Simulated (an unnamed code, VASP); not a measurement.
**GaN: VASP beside the unnamed code**

One calculation is typed for both programs; each brings its own data sets. How far apart do they land? The cell is taken from a series of runs on this material, whose earlier steps may have relaxed, scaled, displaced or heated it; both programs get it as it stands.

Method: plane waves, with VASP 6.6.1 beside it; PBE, in the unnamed code.

## Step 1: Starting point

Symmetry: I-4m2, No. 119, tetragonal system. Conventional cell: a = 3.345 Å, b = 3.345 Å, c = 4.351 Å, α = 90.00°, β = 90.00°, γ = 90.00°. N has 4 Ga at 2.00 Å nearest. Ga has 4 N at 2.00 Å nearest. Farther neighbours and most contacts between anions are not listed.

## Step 2: VASP: zone-centre phonons, PBE

Second derivatives magnify differences that forces hide, and they need a tight electronic threshold.

Lines of VASP's logs that name or quote its potential files are left out.

INCAR reads:

```
SYSTEM = GaN
PREC = Accurate
ENCUT = 600
EDIFF = 1E-08
NELM = 120
ISMEAR = 0
SIGMA = 0.01
LREAL = .FALSE.
ALGO = Normal
GGA = PE
NBANDS = 15
LORBIT = 11
LWAVE = .FALSE.
LCHARG = .FALSE.
ISIF = 2
IBRION = 8
LEPSILON = .TRUE.
LASPH = .TRUE.
GGA_COMPAT = .FALSE.
EFERMI = MIDGAP
KPAR = 2
```

POSCAR reads:

```
GaN
1.0
    0.0000000000      2.3653906744      2.1755829889
    2.3653906744      0.0000000000      2.1755829889
    2.3653906744      2.3653906744      0.0000000000
N Ga
1 1
Direct
    0.2500000000      0.2500000000      0.2500000000
    0.0000000000      0.0000000000      0.0000000000
```

KPOINTS reads:

```
Automatic mesh
0
Gamma
16 16 16
0 0 0
```

The projector-augmented-wave data sets are N and Ga_d (PBE family, release 64).

Command:

```sh
> mpirun -np 2 vasp_std
```

Numbers of over 12 decimals in the logs are rounded to 6 here.

Log:

```text
[banner, memory and clock lines left out]
running    2 mpi-ranks, on    1 nodes
 distrk:  each k-point on    1 cores,    2 groups
 distr:  one band on    1 cores,    1 groups

 POSCAR found type information on POSCAR N Ga
 POSCAR found :  2 types and       2 ions
 LDA part: xc-table for (Slater+PW92), standard interpolation
 POSCAR, INCAR and KPOINTS ok, starting setup
 FFT: planning ... GRIDC
 FFT: planning ... GRID_SOFT
 FFT: planning ... GRID
 WAVECAR not read
 entering main loop
       N       E                     dE             d eps       ncg     rms          rms(c)
DAV:   1     0.918784748697E+02    0.91878E+02   -0.10234E+04 11449   0.228E+03
DAV:   2    -0.667413246437E+01   -0.98553E+02   -0.91600E+02 11982   0.363E+02
DAV:   3    -0.139055357377E+02   -0.72314E+01   -0.71923E+01 11737   0.837E+01
DAV:   4    -0.140081824977E+02   -0.10265E+00   -0.10261E+00 13551   0.109E+01
DAV:   5    -0.140094945087E+02   -0.13120E-02   -0.13120E-02 12308   0.109E+00    0.749E+00
DAV:   6    -0.121093162741E+02    0.19002E+01   -0.52951E+00 15793   0.410E+01    0.269E+00
DAV:   7    -0.121106391596E+02   -0.13229E-02   -0.31298E-01 11380   0.741E+00    0.173E+00
DAV:   8    -0.121074546510E+02    0.31845E-02   -0.76549E-02 11478   0.363E+00    0.873E-01
DAV:   9    -0.121023258085E+02    0.51288E-02   -0.16140E-02 15707   0.281E+00    0.240E-01
DAV:  10    -0.121027574936E+02   -0.43169E-03   -0.14692E-03 11484   0.497E-01    0.126E-01
DAV:  11    -0.121026843225E+02    0.73171E-04   -0.24061E-04 15103   0.281E-01    0.819E-03
DAV:  12    -0.121026897950E+02   -0.54725E-05   -0.26065E-05 12233   0.616E-02    0.332E-03
DAV:  13    -0.121026898194E+02   -0.24406E-07   -0.11625E-06 13032   0.115E-02    0.870E-04
DAV:  14    -0.121026897914E+02    0.27973E-07   -0.39764E-08 13085   0.253E-03    0.732E-04
DAV:  15    -0.121026897997E+02   -0.82719E-08   -0.41160E-09  8763   0.639E-04
   1 F= -.12102690E+02 E0= -.12102690E+02  d E =0.000000E+00
 Linear response reoptimize wavefunctions to high precision
DAV:   1    -0.121026898075E+02   -0.78157E-08   -0.66048E-10  8084   0.306E-04
DAV:   2    -0.121026898075E+02   -0.22283E-10   -0.10475E-10  6341   0.109E-04
 Linear response G [H, r] |phi>, progress :
  Direction:   1
       N       E                     dE             d eps       ncg     rms
 LRF_COMMUTATOR internal error: the vector H(1)-e(1) S(1) |phi(0)> is not orthog
 onal to |phi(0)> (1.182664207041032E-004,1.165040286466024E-014)
 LRF_COMMUTATOR internal error: the vector H(1)-e(1) S(1) |phi(0)> is not orthog
 onal to |phi(0)> (1.288121085591398E-004,1.106753577673203E-014)
 LRF_COMMUTATOR internal error: the vector H(1)-e(1) S(1) |phi(0)> is not orthog
 onal to |phi(0)> (-1.016927280532084E-004,-6.272760089132134E-015)
 LRF_COMMUTATOR internal error: the vector H(1)-e(1) S(1) |phi(0)> is not orthog
 onal to |phi(0)> (1.057233748662217E-004,-2.768618667658984E-015)
 LRF_COMMUTATOR internal error: the vector H(1)-e(1) S(1) |phi(0)> is not orthog
 onal to |phi(0)> (-1.009778597294009E-004,1.554312234475219E-015)
 LRF_COMMUTATOR internal error: the vector H(1)-e(1) S(1) |phi(0)> is not orthog
 onal to |phi(0)> (1.064013847892065E-004,-1.106059688282812E-014)
 LRF_COMMUTATOR internal error: the vector H(1)-e(1) S(1) |phi(0)> is not orthog
 onal to |phi(0)> (1.360598157731418E-004,-2.428612866367530E-016)
 LRF_COMMUTATOR internal error: the vector H(1)-e(1) S(1) |phi(0)> is not orthog
 onal to |phi(0)> (1.042181717041402E-004,2.201017146319373E-014)
 LRF_COMMUTATOR internal error: the vector H(1)-e(1) S(1) |phi(0)> is not orthog
 onal to |phi(0)> (-1.024240303832968E-004,-2.386979502944087E-015)
 LRF_COMMUTATOR internal error: the vector H(1)-e(1) S(1) |phi(0)> is not orthog
 onal to |phi(0)> (-1.114737889901102E-004,-3.885780586188048E-016)
 LRF_COMMUTATOR internal error: the vector H(1)-e(1) S(1) |phi(0)> is not orthog
 onal to |phi(0)> (1.490785755250950E-004,1.657701753643437E-014)
 LRF_COMMUTATOR internal error: the vector H(1)-e(1) S(1) |phi(0)> is not orthog
 onal to |phi(0)> (1.233498283082710E-004,-5.551115123125783E-015)
 LRF_COMMUTATOR internal error: the vector H(1)-e(1) S(1) |phi(0)> is not orthog
 onal to |phi(0)> (1.558989774404045E-004,-9.242606680004428E-015)
 LRF_COMMUTATOR internal error: the vector H(1)-e(1) S(1) |phi(0)> is not orthog
 onal to |phi(0)> (-1.009605922655948E-004,1.880440247958859E-015)
 LRF_COMMUTATOR internal error: the vector H(1)-e(1) S(1) |phi(0)> is not orthog
 onal to |phi(0)> (1.312280169136977E-004,-3.519211831670699E-015)
 LRF_COMMUTATOR internal error: the vector H(1)-e(1) S(1) |phi(0)> is not orthog
 onal to |phi(0)> (1.153111677776736E-004,-1.817990202823694E-014)
RMM:   1    -0.426312856007E+02   -0.42631E+02    0.44264E+01 12457   0.259E+02
 LRF_COMMUTATOR internal error: the vector H(1)-e(1) S(1) |phi(0)> is not orthog
 onal to |phi(0)> (1.064013847892065E-004,-1.106059688282812E-014)
 LRF_COMMUTATOR internal error: the vector H(1)-e(1) S(1) |phi(0)> is not orthog
[...]
RMM:  10    -0.378538887505E+00   -0.54524E-09    0.16254E-08 11723   0.135E-04
 change of polarisation eV/A/(eV/A) component  3 :     0.233    -0.189     0.757
 dielectric tensor                  component  3 :     1.730    -1.403     6.627
 Linear response to external field, progress :
  Direction:   1
[...]
RMM:   3    -0.377058030303E+00   -0.27707E-03   -0.52134E-03 37982   0.576E-01    0.568E-01
RMM:   4    -0.399187136298E+00   -0.22129E-01   -0.40744E-03 37252   0.577E-01    0.419E-02
RMM:   5    -0.399746461435E+00   -0.55933E-03   -0.17292E-04 39115   0.120E-01    0.288E-02
RMM:   6    -0.400684780044E+00   -0.93832E-03   -0.31034E-05 35697   0.460E-02    0.193E-03
RMM:   7    -0.400814193788E+00   -0.12941E-03   -0.23469E-06 40468   0.112E-02    0.118E-03
RMM:   8    -0.400806902439E+00    0.72913E-05   -0.55776E-07 37999   0.313E-03    0.233E-04
RMM:   9    -0.400819381354E+00   -0.12479E-04   -0.18272E-07 40378   0.926E-04    0.869E-05
RMM:  10    -0.400819384183E+00   -0.28283E-08   -0.73289E-08 38338   0.345E-04    0.334E-05
 change of polarisation eV/A/(eV/A) component  3 :     0.214     0.006     0.739
 dielectric tensor                  component  3 :     1.594     0.041     6.496
 Linear response DOF=           4
 Linear response progress:
  Degree of freedom:   1/  4
       N       E                     dE             d eps       ncg     rms          rms(c)
RMM:   1    -0.233685771155E+00   -0.23369E+00    0.14518E-01 78752   0.376E+00
RMM:   2    -0.229080083786E+00    0.46057E-02   -0.79725E-03 58130   0.998E-01    0.130E-01
RMM:   3    -0.230251815591E+00   -0.11717E-02   -0.12629E-03 64680   0.306E-01    0.663E-02
RMM:   4    -0.231540163074E+00   -0.12883E-02   -0.30881E-04 62696   0.130E-01    0.183E-02
RMM:   5    -0.231667267730E+00   -0.12710E-03   -0.15996E-05 66907   0.390E-02    0.386E-03
RMM:   6    -0.231586059740E+00    0.81208E-04   -0.12588E-06 62862   0.102E-02    0.167E-03
RMM:   7    -0.231563002642E+00    0.23057E-04   -0.10741E-07 66302   0.313E-03    0.835E-05
RMM:   8    -0.231564092431E+00   -0.10898E-05   -0.11315E-08 65119   0.696E-04    0.530E-05
RMM:   9    -0.231563584455E+00    0.50798E-06   -0.15238E-09 64739   0.229E-04    0.683E-06
RMM:  10    -0.231563503757E+00    0.80697E-07   -0.10840E-09 66639   0.746E-05    0.404E-06
RMM:  11    -0.231563547950E+00   -0.44193E-07   -0.11554E-09 66510   0.292E-05    0.639E-07
RMM:  12    -0.231563556695E+00   -0.87448E-08   -0.11352E-09 61996   0.145E-05    0.399E-07
 first order change of Fermi-energy   0.18180E-03
 force on displaced ion       1 direction 1 : -10.182  -0.000   0.000
 Born effective charge ion    1 direction 1 :  -2.772   0.000   0.000
 Linear response progress:
  Degree of freedom:   2/  4
       N       E                     dE             d eps       ncg     rms          rms(c)
RMM:   1    -0.234337180564E+00   -0.23434E+00    0.12959E-01 43036   0.366E+00
RMM:   2    -0.229646304608E+00    0.46909E-02   -0.77502E-03 33076   0.973E-01    0.127E-01
RMM:   3    -0.230812071050E+00   -0.11658E-02   -0.11248E-03 36445   0.290E-01    0.653E-02
RMM:   4    -0.232101717441E+00   -0.12896E-02   -0.26434E-04 35268   0.120E-01    0.187E-02
RMM:   5    -0.232252494170E+00   -0.15078E-03   -0.14781E-05 37353   0.373E-02    0.440E-03
RMM:   6    -0.232164572796E+00    0.87921E-04   -0.11772E-06 35201   0.984E-03    0.177E-03
RMM:   7    -0.232140082780E+00    0.24490E-04   -0.10166E-07 37379   0.296E-03    0.650E-05
RMM:   8    -0.232140663434E+00   -0.58065E-06   -0.58738E-09 37010   0.654E-04    0.404E-05
RMM:   9    -0.232140516894E+00    0.14654E-06   -0.10196E-09 36914   0.201E-04    0.127E-05
RMM:  10    -0.232140312971E+00    0.20392E-06   -0.31259E-10 37077   0.728E-05    0.301E-06
RMM:  11    -0.232140326359E+00   -0.13388E-07   -0.39745E-10 37668   0.292E-05    0.131E-06
RMM:  12    -0.232140342514E+00   -0.16155E-07   -0.39132E-10 34750   0.164E-05    0.257E-07
RMM:  13    -0.232140344721E+00   -0.22066E-08   -0.37591E-10 26761   0.121E-05    0.245E-07
 first order change of Fermi-energy   0.14038E-02
 force on displaced ion       1 direction 3 :   0.000   0.000  -9.582
 Born effective charge ion    1 direction 3 :   0.000   0.000  -2.605
 Linear response progress:
  Degree of freedom:   3/  4
       N       E                     dE             d eps       ncg     rms          rms(c)
RMM:   1    -0.161118275116E+00   -0.16112E+00    0.17432E-01 42253   0.850E+00
RMM:   2    -0.159404011128E+00    0.17143E-02   -0.30361E-02 65000   0.162E+00    0.526E-02
RMM:   3    -0.159514137723E+00   -0.11013E-03   -0.23632E-03 65625   0.399E-01    0.326E-02
RMM:   4    -0.159086607487E+00    0.42753E-03   -0.19249E-04 68501   0.123E-01    0.348E-03
RMM:   5    -0.159090617621E+00   -0.40101E-05   -0.15032E-05 71484   0.369E-02    0.217E-03
RMM:   6    -0.159095456503E+00   -0.48389E-05   -0.20255E-06 69985   0.127E-02    0.419E-04
RMM:   7    -0.159096539478E+00   -0.10830E-05   -0.39238E-07 72358   0.442E-03    0.323E-04
RMM:   8    -0.159098390901E+00   -0.18514E-05   -0.86898E-08 69254   0.174E-03    0.454E-05
RMM:   9    -0.159098312875E+00    0.78026E-07   -0.32233E-08 72358   0.639E-04    0.146E-05
RMM:  10    -0.159098323730E+00   -0.10855E-07   -0.70262E-09 71565   0.256E-04    0.329E-06
RMM:  11    -0.159098331183E+00   -0.74532E-08   -0.20677E-09 71337   0.103E-04    0.238E-06
 first order change of Fermi-energy  -0.13198E-04
 force on displaced ion       2 direction 1 : -10.164  -0.000  -0.000
 Born effective charge ion    2 direction 1 :   2.772   0.000   0.000
 Linear response progress:
  Degree of freedom:   4/  4
       N       E                     dE             d eps       ncg     rms          rms(c)
RMM:   1    -0.159923964967E+00   -0.15992E+00    0.23018E-01 23766   0.865E+00
RMM:   2    -0.158877101014E+00    0.10469E-02   -0.30827E-02 36418   0.162E+00    0.514E-02
RMM:   3    -0.158964500798E+00   -0.87400E-04   -0.20028E-03 37342   0.374E-01    0.317E-02
RMM:   4    -0.158507618623E+00    0.45688E-03   -0.14992E-04 38610   0.116E-01    0.314E-03
RMM:   5    -0.158512018005E+00   -0.43994E-05   -0.13812E-05 40549   0.358E-02    0.202E-03
RMM:   6    -0.158516352764E+00   -0.43348E-05   -0.16505E-06 39452   0.123E-02    0.345E-04
RMM:   7    -0.158517511168E+00   -0.11584E-05   -0.28874E-07 41027   0.432E-03    0.229E-04
RMM:   8    -0.158518621936E+00   -0.11108E-05   -0.38264E-08 39451   0.165E-03    0.266E-05
RMM:   9    -0.158518644739E+00   -0.22803E-07   -0.24956E-08 40867   0.620E-04    0.156E-05
RMM:  10    -0.158518647703E+00   -0.29640E-08   -0.42587E-08 40198   0.252E-04    0.574E-06
 first order change of Fermi-energy   0.22293E-04
 force on displaced ion       2 direction 3 :  -0.000  -0.000  -9.568
 Born effective charge ion    2 direction 3 :   0.000   0.000   2.604
 Born effective charges drift removed
 Linear response finished
```

Parts of OUTCAR (step 2):

```text
ion  position               nearest neighbor table
   1  0.250  0.250  0.250-   2 2.00   2 2.00   2 2.00   2 2.00
   2  0.000  0.000  0.000-   1 2.00   1 2.00   1 2.00   1 2.00

  LATTYP: Found a body centered tetragonal cell.
 ALAT       =     3.3451675720
 C/A-ratio  =     1.3007318420

 Subroutine GETGRP returns: Found  8 space group operations
 (whereof  8 operations were pure point group operations)

The static configuration has the point symmetry D_2d.

 Found    349 irreducible k-points:

   k-points           NKPTS =    349   k-points in BZ     NKDIM =    349   number of bands    NBANDS=     15

   dimension x,y,z NGX =    28 NGY =   28 NGZ =   28
   dimension x,y,z NGXF=    56 NGYF=   56 NGZF=   56

   ENCUT  =  600.0 eV  44.10 Ry    6.64 a.u.   6.42  6.42  6.68*2*pi/ulx,y,z

   NELECT =      18.0000    total number of electrons

 k-points in reciprocal lattice and weights: Automatic mesh
   0.00000000  0.00000000  0.00000000       0.000
   0.06250000  0.00000000  0.00000000       0.002
   0.12500000  0.00000000  0.00000000       0.002
   0.18750000  0.00000000  0.00000000       0.002
   0.25000000  0.00000000  0.00000000       0.002
   0.31250000  0.00000000  0.00000000       0.002
   0.37500000  0.00000000  0.00000000       0.002
   0.43750000  0.00000000  0.00000000       0.002
   0.50000000  0.00000000  0.00000000       0.001
[...]
-0.31250000  0.18750000  0.50000000       0.001
  -0.25000000  0.25000000  0.50000000       0.000

 average (electrostatic) potential at core
       1 -62.7118       2 -64.2110

  Total       -1.3280756     -1.3280756     -0.0065098      0.0000000     -0.0000000     -0.0000000
  in kB      -87.4021215    -87.4021215     -0.4284157      0.0000000     -0.0000000     -0.0000000
  external PRESSURE =     -58.4108863 kB  Pullay stress =       0.0000000 kB

  energy-cutoff  :      600.00
  volume of cell :       24.35
      direct lattice vectors                 reciprocal lattice vectors
     0.000000000  2.365390674  2.175582989    -0.211381572  0.211381572  0.229823455
     2.365390674  0.000000000  2.175582989     0.211381572 -0.211381572  0.229823455
     2.365390674  2.365390674  0.000000000     0.211381572  0.211381572 -0.229823455

 POSITION                                       TOTAL-FORCE (eV/Angst)
 -----------------------------------------------------------------------------------
      1.18270      1.18270      1.08779         0.000000      0.000000      0.000000
      0.00000      0.00000      0.00000        -0.000000     -0.000000     -0.000000
 -----------------------------------------------------------------------------------
    total drift:                                0.000001      0.000001     -0.000003

 MACROSCOPIC STATIC DIELECTRIC TENSOR (including local field effects in DFT)
 ------------------------------------------------------
           6.502233    -0.000000     0.000000
           0.000000     6.502233    -0.000000
           0.000000    -0.000000     6.496447
 ------------------------------------------------------

 PIEZOELECTRIC TENSOR (including local field effects)  for field in x, y, z        (C/m^2)
          XX          YY          ZZ          XY          YZ          ZX
  --------------------------------------------------------------------------------
  x     0.00000     0.00000     0.00000     0.00000    -1.00436     0.00000
  y     0.00000     0.00000     0.00000     0.00000     0.00000    -1.00436
  z     0.00000     0.00000     0.00000    -1.10810     0.00000     0.00000

 BORN EFFECTIVE CHARGES (including local field effects) (in |e|, cummulative output)
 ---------------------------------------------------------------------------------
 ion    1
    1    -2.77178    -0.00000     0.00000
    2     0.00000    -2.77178     0.00000
    3     0.00000     0.00000    -2.60428
 ion    2
    1     2.77178     0.00000     0.00000
    2     0.00000     2.77178     0.00000
    3     0.00000     0.00000     2.60428

 Eigenvectors and eigenvalues of the dynamical matrix
 ----------------------------------------------------

   1 f  =   14.607132 THz    91.779315 2PiTHz  487.241468 cm-1    60.410216 meV
             X         Y         Z           dx          dy          dz
      1.182695  1.182695  1.087791     0.000000    0.912701    0.000000
      0.000000  0.000000  0.000000     0.000000   -0.408629    0.000000

   2 f  =   14.607132 THz    91.779315 2PiTHz  487.241468 cm-1    60.410216 meV
             X         Y         Z           dx          dy          dz
      1.182695  1.182695  1.087791     0.912701    0.000000    0.000000
      0.000000  0.000000  0.000000    -0.408629    0.000000    0.000000

   3 f  =   14.170740 THz    89.037388 2PiTHz  472.685022 cm-1    58.605447 meV
             X         Y         Z           dx          dy          dz
      1.182695  1.182695  1.087791     0.000000    0.000000    0.912679
      0.000000  0.000000  0.000000     0.000000    0.000000   -0.408678

   4 f/i=    0.004000 THz     0.025130 2PiTHz    0.133411 cm-1     0.016541 meV
             X         Y         Z           dx          dy          dz
      1.182695  1.182695  1.087791     0.000000    0.000000   -0.408678
      0.000000  0.000000  0.000000     0.000000    0.000000   -0.912679

   5 f/i=    0.004900 THz     0.030786 2PiTHz    0.163436 cm-1     0.020263 meV
             X         Y         Z           dx          dy          dz
      1.182695  1.182695  1.087791     0.000000   -0.408629    0.000000
      0.000000  0.000000  0.000000     0.000000   -0.912701    0.000000

   6 f/i=    0.004900 THz     0.030786 2PiTHz    0.163436 cm-1     0.020263 meV
             X         Y         Z           dx          dy          dz
      1.182695  1.182695  1.087791    -0.408629    0.000000    0.000000
      0.000000  0.000000  0.000000    -0.912701    0.000000    0.000000

 MACROSCOPIC STATIC DIELECTRIC TENSOR IONIC CONTRIBUTION
 ------------------------------------------------------
           5.613285     0.000000     0.000000
           0.000000     5.613285     0.000000
           0.000000     0.000000     5.264779
 ------------------------------------------------------

 ELASTIC MODULI CONTR FROM IONIC RELAXATION (kBar)
 Direction    XX          YY          ZZ          XY          YZ          ZX
 --------------------------------------------------------------------------------
 XX           0.0000      0.0000      0.0000      0.0000      0.0000      0.0000
 YY           0.0000      0.0000      0.0000      0.0000      0.0000      0.0000
 ZZ           0.0000      0.0000      0.0000      0.0000      0.0000      0.0000
 XY           0.0000      0.0000      0.0000   -151.4487      0.0000      0.0000
 YZ           0.0000      0.0000      0.0000      0.0000   -168.3442      0.0000
 ZX           0.0000      0.0000      0.0000      0.0000      0.0000   -164.4754
 --------------------------------------------------------------------------------

 PIEZOELECTRIC TENSOR IONIC CONTR  for field in x, y, z        (C/m^2)
          XX          YY          ZZ          XY          YZ          ZX
  --------------------------------------------------------------------------------
  x     0.00000     0.00000     0.00000     0.00000     0.91470     0.00000
  y     0.00000     0.00000     0.00000     0.00000     0.00000     0.90413
  z     0.00000     0.00000     0.00000     0.84022     0.00000     0.00000
```

(Part 1 of 2 ends here.)

[Lines on the potential files, build, host, timing and source positions are cut from VASP's logs without a mark.]

[Logs are printed without paths, hosts, clocks, repeated set-up lines and the standing remarks that a program may print on its own settings, such as how far it seeks lower states.]

[Hosts, paths, dates, database ids (printed as entryN), source tags and the programs' standing remarks are cut or masked in the printed files.]

[VASP runs that did not converge can be left out without a line of their own.]
